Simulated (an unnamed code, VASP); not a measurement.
# Cross-check of RbBr between VASP and the unnamed code

Aim: how closely do two programs agree when they are given the same cell, functional and k mesh? The cell is taken from a series of runs on this material, whose earlier steps may have relaxed, scaled, displaced or heated it; both programs get it as it stands.

Main program and level: unnamed code; plane waves, with VASP 6.6.1 beside it; LDA.

### 1. The starting structure

It takes space group Fm-3m (No. 225, cubic). The conventional cell has a = 6.734 Å, b = 6.734 Å, c = 6.734 Å, α = 90.00°, β = 90.00°, γ = 90.00°. Nearest to Rb lie 6 Br at 3.37 Å. Nearest to Br lie 6 Rb at 3.37 Å. Farther neighbours and most contacts between anions are not listed.

### 2. The unnamed code: zone-centre phonons, LDA

The unnamed code runs on its default PAW (the set named soft_2) files.

Second derivatives magnify differences that forces hide, and they need a tight electronic threshold.

The input, input.yaml:

```yaml
crystal:
  lattice:
    - [0.0, 3.3672235317, 3.3672235317]
    - [3.3672235317, 0.0, 3.3672235317]
    - [3.3672235317, 3.3672235317, 0.0]
  atoms:
    - { symbol: Rb, position: [0.0, 0.0, 0.0] }
    - { symbol: Br, position: [0.5, 0.5, 0.5] }
kpoints:
  mp_grid: { grid: [8, 8, 8] }
hamiltonian:
  xc: lda
scf:
  occupations: { method: fixed }
output:
  eigenvalues: true
phonons:
  method: dfpt
  dielectric: true
  rigid_motions: translations
  qmesh: [4, 4, 4]
  temperatures: { t_max: 1000, t_step: 50 }
  qpath:
    path:
      - [[0.0, 0.0, 0.0], [0.5, 0.0, 0.5], [0.625, 0.25, 0.625]]
      - [[0.375, 0.375, 0.75], [0.0, 0.0, 0.0], [0.5, 0.5, 0.5], [0.5, 0.25, 0.75], [0.5, 0.0, 0.5]]
    npoints: 10
```

Run with:

```bash
$ dft run input.yaml --threads 4 --pin off --max-ram 16384MiB --backend cpu --events-out ev --progress --plain --runs-dir out
```

Numbers of over 12 decimals in the logs are rounded to 6 here.

The program printed:

```text
Engine: dft, aarch64-unknown-linux-gnu
Pseudopotentials: kind: paw
Pseudopotential: Rb, paw, valence charge 9, recommended cutoff 420 eV (normal), Rb.paw
Pseudopotential: Br, paw, valence charge 7, recommended cutoff 420 eV (normal), Br.paw
Functional definition: SPW92
  exchange = slater_x
  correlation = pw_c
Crystal: 2 atoms, lattice volume = 76.356 Å³
Basis set: ecut = 420 eV, 1459 PW (Γ), exchange–correlation on 64×64×64 points (8 copies of the dense FFT grid, shifted against one another)
Bands: 12, of which v1, the nominal top of the filled ones, is band 8 counted from 1 (7 counted from 0)
Symmetry: 48 space group operations
k-points: 59 of 512 (irreducible under 8 space group operations, time reversal used)
Non-local potential: Rb, projectors of the file, l = 0: 3, l = 1: 2, l = 2: 2
Non-local potential: Br, projectors of the file, l = 0: 2, l = 1: 2, l = 2: 2
PAW form: soft (Blöchl's): semilocal exchange-correlation on the pseudo side does not see the compensation charge
PAW frozen core: Rb, regenerated for the run's functional, and the local potential with it (the file was generated under x = pbe(κ = 0.804, μ = 0.219515), c = pbe(β = 0.066725))
PAW frozen core: Br, regenerated for the run's functional, and the local potential with it (the file was generated under x = pbe(κ = 0.804, μ = 0.219515), c = pbe(β = 0.066725))
PAW one-centre angular grid: Rb, 110 points (default); XC on 64 Gauss nodes
PAW one-centre angular grid: Br, 110 points (default); XC on 64 Gauss nodes
Initial density: superposition of atomic densities (neutral atoms: chi_scale 0, normalization atom), corrected by the library's trained network
Initial wavefunctions: pseudopotential atomic-orbital guess
Functional: x = slater, c = lda
SCF iter   1: F=—  HF=-5868.124936 eV  |F-HF|=—  |Δ(HF+E_count)|=         —  Δρ=4.09e-3  dr2=8.62e-3  ethr=1.77e-3  ⟨swp⟩=6.1  Hψ=4112  notcnv=0  defer=111
preconditioner: auto → none  [insulator: Δε(μ)=4.035 eV  Ē_g=13.152 eV  n_scr=14 (ndim 8)  ℏωp=15.9 eV  f_vac=0.070  ε∞_Penn≈2.5]
SCF iter   2: F=—  HF=-5868.123435 eV  |F-HF|=—  |Δ(HF+E_count)|=   1.50e-3  Δρ=2.00e-3  dr2=1.52e-3  ethr=5.39e-5  ⟨swp⟩=2.1  Hψ=1409  notcnv=0  defer=117
SCF iter   3: F=—  HF=-5868.123209 eV  |F-HF|=—  |Δ(HF+E_count)|=   2.26e-4  Δρ=3.90e-4  dr2=1.87e-4  ethr=9.49e-6  ⟨swp⟩=2.8  Hψ=1202  notcnv=0  defer=116
SCF iter   4: F=—  HF=-5868.123155 eV  |F-HF|=—  |Δ(HF+E_count)|=   5.44e-5  Δρ=3.27e-5  dr2=3.38e-7  ethr=1.17e-6  ⟨swp⟩=2.0  Hψ=921  notcnv=0  defer=110
SCF iter   5: F=—  HF=-5868.123157 eV  |F-HF|=—  |Δ(HF+E_count)|=   2.21e-6  Δρ=9.22e-6  dr2=1.88e-8  ethr=2.11e-9  ⟨swp⟩=2.1  Hψ=1191  notcnv=0  defer=67
SCF iter   6: F=—  HF=-5868.123157 eV  |F-HF|=—  |Δ(HF+E_count)|=  7.93e-10  Δρ=7.48e-7  dr2=3.64e-10  ethr=1.17e-10  ⟨swp⟩=2.0  Hψ=1121  notcnv=0  defer=67
SCF iter   7: F=-5868.123157 eV  HF=-5868.123157 eV  |F-HF|=5.46e-12  |Δ(HF+E_count)|=  1.38e-10  Δρ=1.25e-7  dr2=8.01e-12  ethr=1.00e-12  ⟨swp⟩=10.2  Hψ=5003  notcnv=0
SCF 1 converged in 7 iterations: F = -5868.123157 eV  dr2 = 8.01e-12
  greatest PAW one-centre occupation: 0.973 electrons in one spin orbital (limit 2), on the Rb atom at site 0 (counted from 0), in its partial waves of l = 0
DFPT response loops at Γ: preconditioner auto → none (the input reference at scf.mixing.eps_inf says where Resta's filter doesn't serve); β = 0.50; Broyden in place of MSR1
NSCF: frozen V_eff on 29 k-points
NSCF: frozen V_eff on 576 k-points
DFPT response loops at q = (0, 0, 0.25) (fractional): mixed as the last ones told, above
NSCF: frozen V_eff on 300 k-points
DFPT response loops at q = (0, 0, -0.5) (fractional): preconditioner auto → Resta (q_TF=auto, 2.103 Å⁻¹)  ε∞=3.8 (no band partly filled); β = 1.00, the filter's whole step (`scf.mixing.beta` (0.50) is not read by the response loops at its default; to damp them type it under 1.00, their step now; it binds the ground state too); Broyden in place of MSR1
NSCF: frozen V_eff on 328 k-points
DFPT response loops at q = (0, 0.25, 0.25) (fractional): preconditioner auto → none (the input reference at scf.mixing.eps_inf says where Resta's filter doesn't serve); β = 0.50; Broyden in place of MSR1
NSCF: frozen V_eff on 1024 k-points
DFPT response loops at q = (0, 0.25, -0.5) (fractional): mixed as the last ones told, above
NSCF: frozen V_eff on 576 k-points
DFPT response loops at q = (0, 0.25, -0.25) (fractional): mixed as the last ones told, above
NSCF: frozen V_eff on 190 k-points
DFPT response loops at q = (0, -0.5, -0.5) (fractional): preconditioner auto → Resta (q_TF=auto, 2.103 Å⁻¹)  ε∞=3.8 (no band partly filled); β = 1.00, the filter's whole step (`scf.mixing.beta` (0.50) is not read by the response loops at its default; to damp them type it under 1.00, their step now; it binds the ground state too); Broyden in place of MSR1
NSCF: frozen V_eff on 328 k-points
DFPT response loops at q = (0.25, -0.5, -0.25) (fractional): preconditioner auto → none (the input reference at scf.mixing.eps_inf says where Resta's filter doesn't serve); β = 0.50; Broyden in place of MSR1
SCF converged after 7 iterations
Free energy (F): -5868.123157 eV
Harris-Foulkes:  -5868.123157 eV  (|F-HF|=5.46e-12)
Internal energy: -5868.123157 eV  (E = F + TS)
E sigma→0 (E₀):  -5868.123157 eV
Fermi energy:    1.297168 eV
--- Per-component energies (eV) ---
  E_band       = -105.295726
  E_kinetic    = 328.062012
  E_local      = -784.562241  (includes V_loc(G=0)·N_el)
  E_nonlocal   = 249.191572
  E_hartree    = 198.240970
  E_xc         = -391.267747
  E_vxc        = -242.486337  (∫ρ·V_xc dr)
  E_paw        = -4684.250631  (= ΣΔE_a)
  E_vpaw       = -51.982655  (= ΣTr[D̂ρ^β])
  E_aug_tail   = -0.000001  (compensation charges beyond the density's cutoff)
  E_ewald      = -784.014862
  E_core_change = 0.477770  (= ΣΔE_core)
  E_smearing   = -0.000000  (= −TS)
  E_closure    = 0.000000  (closes the sum)
  Σ components = -5868.123157   (vs F -5868.123157, Δ=0.00e0)
--- Band table (eV; the first three rows and the last of 59) ---
  k-point 0: bands = [... 4 lower, -7.0277, 1.2972, 1.2972, 1.2972, 5.3771, 8.3452, 8.3452, 8.3452]
  k-point 1: bands = [... 4 lower, -7.0194, 1.0731, 1.2294, 1.2294, 5.7960, 8.2332, 8.5430, 8.5430]
  k-point 2: bands = [... 4 lower, -6.9996, 0.6327, 1.0746, 1.0746, 6.7459, 8.2023, 9.1123, 9.1123]
  k-point 58: bands = [... 4 lower, -7.0047, 0.7186, 0.9185, 0.9185, 8.1321, 8.1321, 9.4857, 9.8819]
--- Phonons (Γ-DFPT): 2 representative perturbations + reference, on 59 of 512 k-points (Σ response iterations 6) ---
  k mesh reduced under 8 symmetry operations, with k and −k counted as one. Each operation leaves every solved perturbation unchanged. A smaller set is not considered because the run solves the response to a homogeneous field
  ASR residual: 2.599e-4 → 0.000e0 eV/Å²; symmetrization residual: 4.438e-6 eV/Å²
  ASR residual per site (eV/Å²): 1.34e-4 2.60e-4
  Γ frequencies (cm⁻¹): 0.00 0.00 0.00 92.47 92.47 92.47
  ε∞ (high-frequency dielectric tensor):
        2.688297     0.000000     0.000000
        0.000000     2.688297    -0.000000
        0.000000     0.000000     2.688297
  ε⁰ (static dielectric tensor: ions relaxed, cell fixed):
        5.082476     0.000000     0.000000
        0.000000     5.082476    -0.000000
       -0.000000    -0.000000     5.082476
  ε⁰ − ε∞ (ionic part):
        2.394179    -0.000000    -0.000000
       -0.000000     2.394179    -0.000000
       -0.000000    -0.000000     2.394179
  softest optical mode at Γ: 92.47 cm⁻¹; the repairs (sum rule, projections) moved no ω² at Γ by more than (0.99 cm⁻¹)²
  Born effective charges Z* (e; rows j = field, columns β = displacement):
    site 0:
         1.14541    0.00000    0.00000
        -0.00000    1.14541   -0.00000
        -0.00000   -0.00000    1.14541
    site 1:
        -1.14541   -0.00000   -0.00000
         0.00000   -1.14541    0.00000
         0.00000    0.00000   -1.14541
  Z* charge neutrality: 4.680e-5 e pre-enforcement
  k-mesh period / interband length: 38.1 Å / 1.51 Å = 25.17 at k = (0.0000, 0.0000, 0.0000), direct gap 4.080 eV — 14 or more, which is no proof of convergence
  optical modes at Γ without the LO–TO term, one row a degenerate level:
      ω (cm⁻¹)  modes    IR ((D/Å)²/amu)
         92.47      3             2.1989
  optical modes at Γ + LO–TO along q̂ = [1.0000, 0.0000, 0.0000]:
      ω (cm⁻¹)  modes    IR ((D/Å)²/amu)
         92.47      2             1.4659
        127.15      1             0.7330
  optical modes at Γ + LO–TO along q̂ = [0.0000, 1.0000, 0.0000]:
      ω (cm⁻¹)  modes    IR ((D/Å)²/amu)
         92.47      2             1.4659
        127.15      1             0.7330
  optical modes at Γ + LO–TO along q̂ = [0.0000, 0.0000, 1.0000]:
      ω (cm⁻¹)  modes    IR ((D/Å)²/amu)
         92.47      2             1.4659
        127.15      1             0.7330
--- Phonons (arbitrary-q DFPT): 8 irreducible q on the 4×4×4 mesh ---
  q = [0.0000, 0.0000, 0.0000] (star 1, of the zone-centre solve; hermiticity 6.83e-6, symmetrization 4.48e-15): -0.00 0.00 0.00 92.47 92.47 92.47
  q = [0.0000, 0.0000, 0.2500] (star 8, 2 solved perturbations on 288 of 512 k-point pairs; hermiticity 5.79e-6, symmetrization 5.97e-8): 39.14 39.14 50.73 87.08 87.08 118.84
  q = [0.0000, 0.0000, -0.5000] (star 4, 2 solved perturbations on 150 of 512 k-point pairs; hermiticity 5.17e-8, symmetrization 2.59e-8): 67.09 67.09 71.84 71.84 89.11 96.58
  q = [0.0000, 0.2500, 0.2500] (star 6, 4 solved perturbations in 528 linear systems a pass and spin channel, the states on 164 of 512 k-point pairs; hermiticity 6.08e-6, symmetrization 6.57e-8): 23.21 23.21 71.16 93.51 93.51 99.49
  q = [0.0000, 0.2500, -0.5000] (star 24, 4 solved perturbations in 1600 linear systems a pass and spin channel, the states on 512 of 512 k-point pairs; hermiticity 7.44e-6, symmetrization 3.17e-7): 45.87 56.68 64.71 87.67 90.70 96.34
  q = [0.0000, 0.2500, -0.2500] (star 12, 4 solved perturbations in 904 linear systems a pass and spin channel, the states on 288 of 512 k-point pairs; hermiticity 8.56e-6, symmetrization 1.83e-7): 38.18 66.72 71.94 78.00 94.63 95.95
  q = [0.0000, -0.5000, -0.5000] (star 3, 4 solved perturbations in 308 linear systems a pass and spin channel, the states on 95 of 512 k-point pairs; hermiticity 9.12e-6, symmetrization 1.26e-7): 31.79 31.79 58.37 94.37 94.37 96.65
  q = [0.2500, -0.5000, -0.2500] (star 6, 4 solved perturbations in 502 linear systems a pass and spin channel, the states on 164 of 512 k-point pairs; hermiticity 9.26e-6, symmetrization 3.20e-8): 47.76 47.76 74.84 76.52 95.58 95.58
  sum rule: each row above includes the acoustic sum rule's correction from the zone centre's row sums; it moved no ω² by more than (0.94 cm⁻¹)²
  mesh force constants: q→R imaginary residual 5.07e-18; ASR residual 2.599e-4 → 0.000e0 eV/Å²; symmetrization residual 1.110e-15 eV/Å²
  interpolated dispersion: 63 rows × 6 modes
  density of states and harmonic sums: on the 16×16×16 q-mesh, interpolated from the force constants of a 4×4×4 supercell (with the dipole–dipole term)
  largest difference from the sums on the solved wave vectors: F 1.51e-2 eV, S 1.90e-5 and C_V 3.97e-6 eV/K
  zero-point energy: 0.026933 eV/cell   skipped modes (ω ≤ 0): 3   left out of the sums: 1.22e-4 of the cell's modes: C_V's classical limit lies that fraction below 3 k_B per atom; for a crystal, a wire or a layer, F and S can be off by more, and a phonons.interpolated_qmesh denser along its periods is the remedy for the sampling
```

Wall time 89 s (4 threads of Arm Neoverse V1, shared host); peak memory 1.1 GiB.

In the SCF lines HF is the Harris–Foulkes energy and dr2 the Hartree energy of the density residual, in eV; the loop may stop once dr2 is under the threshold and the program's other checks hold. Hψ counts applications of the Hamiltonian.

[end of part 1 of 2]

[Lines on the potential files, build, host, timing and source positions are cut from VASP's logs without a mark.]

[Logs are printed without paths, hosts, clocks, repeated set-up lines and the standing remarks that a program may print on its own settings, such as how far it seeks lower states.]

[Hosts, paths, dates, database ids (printed as entryN), source tags and the programs' standing remarks are cut or masked in the printed files.]

[VASP runs that did not converge can be left out without a line of their own.]
